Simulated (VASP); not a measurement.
# Sn2Ir (Fm-3m) in VASP: a series of runs, part 2 of 2

VASP 6.6.1. The steps go on from the part before.

## Step 4: Single point, r2SCAN

This run uses another cell than the first one, of 20.79 Å³/atom.

File POSCAR:

```
Sn2Ir
1.0
    0.0000000000      3.1477309028      3.1477309028
    3.1477309028      0.0000000000      3.1477309028
    3.1477309028      3.1477309028      0.0000000000
Sn Ir
2 1
Direct
    0.2500000000      0.2500000000      0.2500000000
    0.7500000000      0.7500000000      0.7500000000
    0.0000000000      0.0000000000      0.0000000000
```

File INCAR.step1:

```
ALGO = Normal
EDIFF = 1E-4
ENCUT = 520
GGA = PE
ISMEAR = -1
LASPH = True
LCHARG = False
LREAL = False
LWAVE = True
NBANDS = 26
NELM = 60
PREC = Accurate
SIGMA = 0.15
```

File INCAR.step2:

```
ALGO = Normal
EDIFF = 1E-6
ENCUT = 520
ISIF = 2
ISMEAR = -1
ISTART = 1
LASPH = True
LCHARG = False
LMIXTAU = True
LREAL = False
LWAVE = False
METAGGA = R2SCAN
NBANDS = 26
NELM = 60
PREC = Accurate
SIGMA = 0.15
```

File KPOINTS:

```
k-points
0
Gamma
  8 8 8
```

Potentials or basis: VASP PAW PBE potentials, release 64 (Sn_d, Ir).

Launch:

```bash
cat potpaw_PBE.64/Sn_d/POTCAR potpaw_PBE.64/Ir/POTCAR > POTCAR
cp INCAR.step1 INCAR
mpirun -np 1 vasp_std > vasp.out
cp INCAR.step2 INCAR
mpirun -np 1 vasp_std > vasp.out
```

OUTCAR:

```text
EDIFF = 1E-6
   ENCUT = 520
   ISIF = 2
   ISMEAR = -1
   ISTART = 1
   LASPH = True
   LREAL = False
   METAGGA = R2SCAN
   NELM = 60
   PREC = Accurate

 ion  position               nearest neighbor table
   1  0.250  0.250  0.250-   3 2.73   3 2.73   3 2.73   3 2.73   2 3.15   2 3.15   2 3.15   2 3.15
                             2 3.15   2 3.15
   2  0.750  0.750  0.750-   3 2.73   3 2.73   3 2.73   3 2.73   1 3.15   1 3.15   1 3.15   1 3.15
                             1 3.15   1 3.15
   3  0.000  0.000  0.000-   1 2.73   2 2.73   2 2.73   2 2.73   2 2.73   1 2.73   1 2.73   1 2.73

  LATTYP: Found a face centered cubic cell.
 ALAT       =     6.2954618056

  Lattice vectors:

 A1 = (   0.0000000000,   3.1477309028,   3.1477309028)
 A2 = (   3.1477309028,   0.0000000000,   3.1477309028)
 A3 = (   3.1477309028,   3.1477309028,   0.0000000000)

Analysis of symmetry for initial positions (statically):
=====================================================================
 Subroutine PRICEL returns:
 Original cell was already a primitive cell.

 Routine SETGRP: Setting up the symmetry group for a
 face centered cubic supercell.

 Subroutine GETGRP returns: Found 48 space group operations
 (whereof 48 operations were pure point group operations)
 out of a pool of 48 trial point group operations.
[... 161 lines left out ...]
  free energy    TOTEN  =      -102.79788708 eV

  energy without entropy =     -102.71134628  energy(sigma->0) =     -102.75461668

 E-fermi :   9.2470     XC(G=0): -12.4804

 val. band max:        9.1804366171   @ k =   0.3750   0.1250   0.0000
 cond. band min:       9.2679799009   @ k =  -0.1250   0.1250   0.0000
 fundamental gap:      0.0875432838
 Fermi energy:         9.2470136460

 k-point     1 :       0.0000    0.0000    0.0000
  band No.  band energies     occupation
      1     -13.0777      2.00000
      2     -13.0777      2.00000
      3     -12.9464      2.00000
      4     -12.9464      2.00000
      5     -12.9464      2.00000
      6     -12.7617      2.00000
[... 685 lines left out ...]
     25      17.0340      0.00000
     26      19.6914      0.00000

 [... further k-points ...]
[... 5 lines left out ...]
  --------------------------------------------------------------------------------------
  -------------------------------------------------------------------------------------
  Total        2.0115882      2.0115882      2.0115882      0.0000000      0.0000000      0.0000000
  in kB       51.6686221     51.6686221     51.6686221      0.0000000      0.0000000      0.0000000
  external PRESSURE =      51.6686221 kB  Pullay stress =       0.0000000 kB

 VOLUME and BASIS-vectors are now :
 -----------------------------------------------------------------------------
  energy-cutoff  :      520.00
  volume of cell :       62.38
      direct lattice vectors                 reciprocal lattice vectors
     0.000000000  3.147730903  3.147730903    -0.158844582  0.158844582  0.158844582
     3.147730903  0.000000000  3.147730903     0.158844582 -0.158844582  0.158844582
     3.147730903  3.147730903  0.000000000     0.158844582  0.158844582 -0.158844582

 POSITION                                       TOTAL-FORCE (eV/Angst)
 -----------------------------------------------------------------------------------
      1.57387      1.57387      1.57387         0.000000      0.000000      0.000000
      4.72160      4.72160      4.72160        -0.000000     -0.000000     -0.000000
      0.00000      0.00000      0.00000        -0.000000     -0.000000     -0.000000
 -----------------------------------------------------------------------------------
    total drift:                                0.000000      0.000000      0.000000

  FREE ENERGIE OF THE ION-ELECTRON SYSTEM (eV)
  ---------------------------------------------------
  free  energy   TOTEN  =      -102.7978870840 eV

  energy  without entropy=     -102.7113462797  energy(sigma->0) =     -102.75461668
```

OUTCAR.step1:

```text
EDIFF = 1E-4
   ENCUT = 520
   GGA = PE
   ISMEAR = -1
   LASPH = True
   LREAL = False
[... 921 lines left out ...]
      1.57387      1.57387      1.57387        -0.000000     -0.000000     -0.000000
      4.72160      4.72160      4.72160         0.000000      0.000000      0.000000
      0.00000      0.00000      0.00000         0.000000      0.000000      0.000000
 -----------------------------------------------------------------------------------
    total drift:                                0.000000      0.000000      0.000000

  FREE ENERGIE OF THE ION-ELECTRON SYSTEM (eV)
  ---------------------------------------------------
  free  energy   TOTEN  =       -17.3174360948 eV

  energy  without entropy=      -17.2226209697  energy(sigma->0) =      -17.27002853
```

OSZICAR.step1:

```text
N       E                     dE             d eps       ncg     rms          rms(c)
DAV:   1     0.349151939523E+03    0.34915E+03   -0.18109E+04  1540   0.216E+03
DAV:   2     0.226622574039E+02   -0.32649E+03   -0.31587E+03  1508   0.512E+02
DAV:   3    -0.162676027684E+02   -0.38930E+02   -0.38306E+02  1706   0.166E+02
DAV:   4    -0.176174209356E+02   -0.13498E+01   -0.13461E+01  1822   0.336E+01
DAV:   5    -0.176527580224E+02   -0.35337E-01   -0.35333E-01  2026   0.523E+00    0.941E+00
DAV:   6    -0.174196970628E+02    0.23306E+00   -0.24892E-01  1724   0.575E+00    0.430E+00
DAV:   7    -0.173266775651E+02    0.93019E-01   -0.10160E-01  1888   0.366E+00    0.160E+00
DAV:   8    -0.173168211463E+02    0.98564E-02   -0.56006E-02  1594   0.220E+00    0.408E-01
DAV:   9    -0.173170833175E+02   -0.26217E-03   -0.49617E-03  1738   0.851E-01    0.863E-02
DAV:  10    -0.173173726676E+02   -0.28935E-03   -0.44493E-04  1362   0.226E-01    0.636E-02
DAV:  11    -0.173174360948E+02   -0.63427E-04   -0.92399E-05  1252   0.770E-02
   1 F= -.17317436E+02 E0= -.17270029E+02  d E =-.948151E-01
```

Wall time 2.7 min (1 thread of AMD EPYC 9R45 (Zen 5), shared host); peak memory 0.2 GiB.

Results:

| Property | Result |
| --- | --- |
| Free energy | -102.7979 eV |
| Pressure | 5.2 GPa |
| Band gap on the k mesh | zero (an odd number of electrons rules out a gap without spin polarisation) |

Levels at points of the mesh, in eV from the Fermi level:
| k point | band 17 | band 18 | band 19 | band 20 | band 21 | band 22 |
| --- | --- | --- | --- | --- | --- | --- |
| (0.00, 0.00, 0.00) | -1.85 | 3.79 | 3.79 | 3.79 | 4.22 | 4.22 |
| (0.50, 0.00, 0.00) | -2.31 | -0.14 | -0.14 | 1.61 | 3.03 | 4.48 |
| (0.50, 0.50, 0.00) | -2.70 | -2.44 | -2.24 | 1.57 | 3.60 | 8.89 |

Caveat: the cell stands under pressure; the PAW data sets were made with another functional, which shifts forces and pressure a little; spin-orbit coupling is left out, which moves the levels of the heavy elements.

## Step 5: Single point, r2SCAN

This run uses another cell than the first one, of 21.22 Å³/atom.

File POSCAR:

```
Sn2Ir
1.0
    0.0000000000      3.1690000000      3.1690000000
    3.1690000000      0.0000000000      3.1690000000
    3.1690000000      3.1690000000      0.0000000000
Sn Ir
2 1
Direct
    0.2500000000      0.2500000000      0.2500000000
    0.7500000000      0.7500000000      0.7500000000
    0.0000000000      0.0000000000      0.0000000000
```

File INCAR.step1:

```
PREC     = Accurate       # precision mode
ENCUT    = 520            # plane-wave cutoff, eV
ISMEAR   = -1             # smearing method
SIGMA    = 0.15           # smearing width, eV
LREAL    = F              # projectors in reciprocal space
LASPH    = T              # aspherical terms in the spheres
NELM     = 80             # most SCF steps
NBANDS   = 26             # bands
GGA      = PE             # functional
ALGO     = Normal         # electronic algorithm
EDIFF    = 1E-4           # SCF threshold, eV
LWAVE    = T              # write WAVECAR
LCHARG   = F              # write CHGCAR
```

File INCAR.step2:

```
PREC     = Accurate       # precision mode
ENCUT    = 520            # plane-wave cutoff, eV
EDIFF    = 1E-7           # SCF threshold, eV
ISMEAR   = -1             # smearing method
SIGMA    = 0.15           # smearing width, eV
LREAL    = F              # projectors in reciprocal space
LASPH    = T              # aspherical terms in the spheres
NELM     = 80             # most SCF steps
ALGO     = Normal         # electronic algorithm
ISIF     = 2              # what is computed and relaxed
LWAVE    = F              # write WAVECAR
LCHARG   = T              # write CHGCAR
METAGGA  = R2SCAN         # meta-GGA
LMIXTAU  = T            
LELF     = T              # ELF
LVHAR    = T            
NBANDS   = 26             # bands
ISTART   = 1
```

File KPOINTS:

```
regular mesh
0
Gamma
  8 8 8
```

Launch:

```bash
cat potpaw_PBE.64/Sn_d/POTCAR potpaw_PBE.64/Ir/POTCAR > POTCAR
cp INCAR.step1 INCAR
mpirun -np 1 vasp_std > vasp.out
cp INCAR.step2 INCAR
mpirun -np 1 vasp_std > vasp.out
```

Wall time 2.7 min (1 thread of AMD EPYC 9R45 (Zen 5), shared host); peak memory 0.2 GiB.

Results (log left out):

```
Free energy            : -102.8276 eV
Pressure               : 2.2 GPa
Band gap on the k mesh : zero (an odd number of electrons rules out a gap without spin polarisation)
```

Levels at points of the mesh, in eV from the Fermi level:
```
           k point  band 16  band 17  band 18  band 19  band 20  band 21  band 22  band 23
(0.00, 0.00, 0.00)    -2.35    -1.95     3.74     3.74     3.74     4.14     4.14     4.14
(0.50, 0.00, 0.00)    -2.24    -2.24    -0.12    -0.12     1.59     2.89     4.41     4.41
(0.50, 0.50, 0.00)    -2.63    -2.63    -2.37    -2.16     1.48     3.57     8.73     8.73
```

Caveat: the PAW data sets were made with another functional, which shifts forces and pressure a little; spin-orbit coupling is left out, which moves the levels of the heavy elements.

## Step 6: Single point, r2SCAN

This run uses another cell than the first one, of 21.64 Å³/atom.

File POSCAR:

```
Sn2Ir
1.0
    0.0000000000      3.1899873666      3.1899873666
    3.1899873666      0.0000000000      3.1899873666
    3.1899873666      3.1899873666      0.0000000000
Sn Ir
2 1
Direct
    0.2500000000      0.2500000000      0.2500000000
    0.7500000000      0.7500000000      0.7500000000
    0.0000000000      0.0000000000      0.0000000000
```

File INCAR.step1:

```
SYSTEM = Sn2Ir
ALGO = Normal ; EDIFF = 1E-4
ENCUT = 520 ; GGA = PE
ISMEAR = -1 ; LASPH = .True.
LCHARG = .False. ; LREAL = .False.
LWAVE = .True. ; NBANDS = 26
NELM = 100 ; PREC = Accurate
SIGMA = 0.15
```

File INCAR.step2:

```
SYSTEM = Sn2Ir
ALGO = Normal ; EDIFF = 1E-6
ENCUT = 520 ; ISIF = 2
ISMEAR = -1 ; ISTART = 1
LASPH = .True. ; LCHARG = .True.
LELF = .True. ; LMIXTAU = .True.
LREAL = .False. ; LVHAR = .True.
LWAVE = .False. ; METAGGA = R2SCAN
NBANDS = 26 ; NELM = 100
PREC = Accurate ; SIGMA = 0.15
```

File KPOINTS:

```
k-points
0
Gamma
  8 8 8
  0 0 0
```

Potentials or basis: VASP PAW PBE potentials, release 64 (Sn_d, Ir).

Launch:

```bash
cat potpaw_PBE.64/Sn_d/POTCAR potpaw_PBE.64/Ir/POTCAR > POTCAR
cp INCAR.step1 INCAR
mpirun -np 1 vasp_std > vasp.out
cp INCAR.step2 INCAR
mpirun -np 1 vasp_std > vasp.out
```

Wall time 2.9 min (1 thread of AMD EPYC 9R45 (Zen 5), shared host); peak memory 0.21 GiB.

Results (log left out):

- Free energy: -102.8353 eV
- Pressure: -0.4 GPa
- Band gap on the k mesh: zero (an odd number of electrons rules out a gap without spin polarisation)

Levels at points of the mesh, in eV from the Fermi level:
```
           k point  band 15  band 16  band 17  band 18  band 19  band 20  band 21  band 22  band 23  band 24
(0.00, 0.00, 0.00)    -2.27    -2.27    -2.06     3.68     3.68     3.68     4.07     4.07     4.07     4.89
(0.50, 0.00, 0.00)    -2.99    -2.16    -2.16    -0.10    -0.10     1.57     2.76     4.33     4.33     9.21
(0.50, 0.50, 0.00)    -3.05    -2.55    -2.55    -2.31    -2.09     1.40     3.55     8.57     8.57     8.83
```

Caveat: the PAW data sets were made with another functional, which shifts forces and pressure a little; spin-orbit coupling is left out, which moves the levels of the heavy elements.

## Step 7: The runs side by side

```csv
cell,gap on the mesh (eV),pressure (GPa)
"a = 4.390 Å, angles 60.0°, 3 atoms",none,12.3
"a = 4.421 Å, angles 60.0°, 3 atoms",none,8.5
"a = 4.452 Å, angles 60.0°, 3 atoms",none,5.2
"a = 4.482 Å, angles 60.0°, 3 atoms",none,2.2
"a = 4.511 Å, angles 60.0°, 3 atoms",none,-0.4
```

Alike in all rows: task single point; level r2SCAN; potentials or basis VASP PAW PBE potentials, release 64 (Sn_d, Ir); no spin polarisation; k mesh 8 × 8 × 8; cutoff (eV) 520; smearing fermi-dirac 0.15 eV.

Caveats: the PAW data sets were made with another functional, which shifts forces and pressure a little; spin-orbit coupling is left out, which moves the levels of the heavy elements; the cell stands under pressure (at least some runs).

Absolute energies hang on the potentials; compare differences alone.

The gap in the log of VASP goes by the Fermi energy; the results here count the filled bands.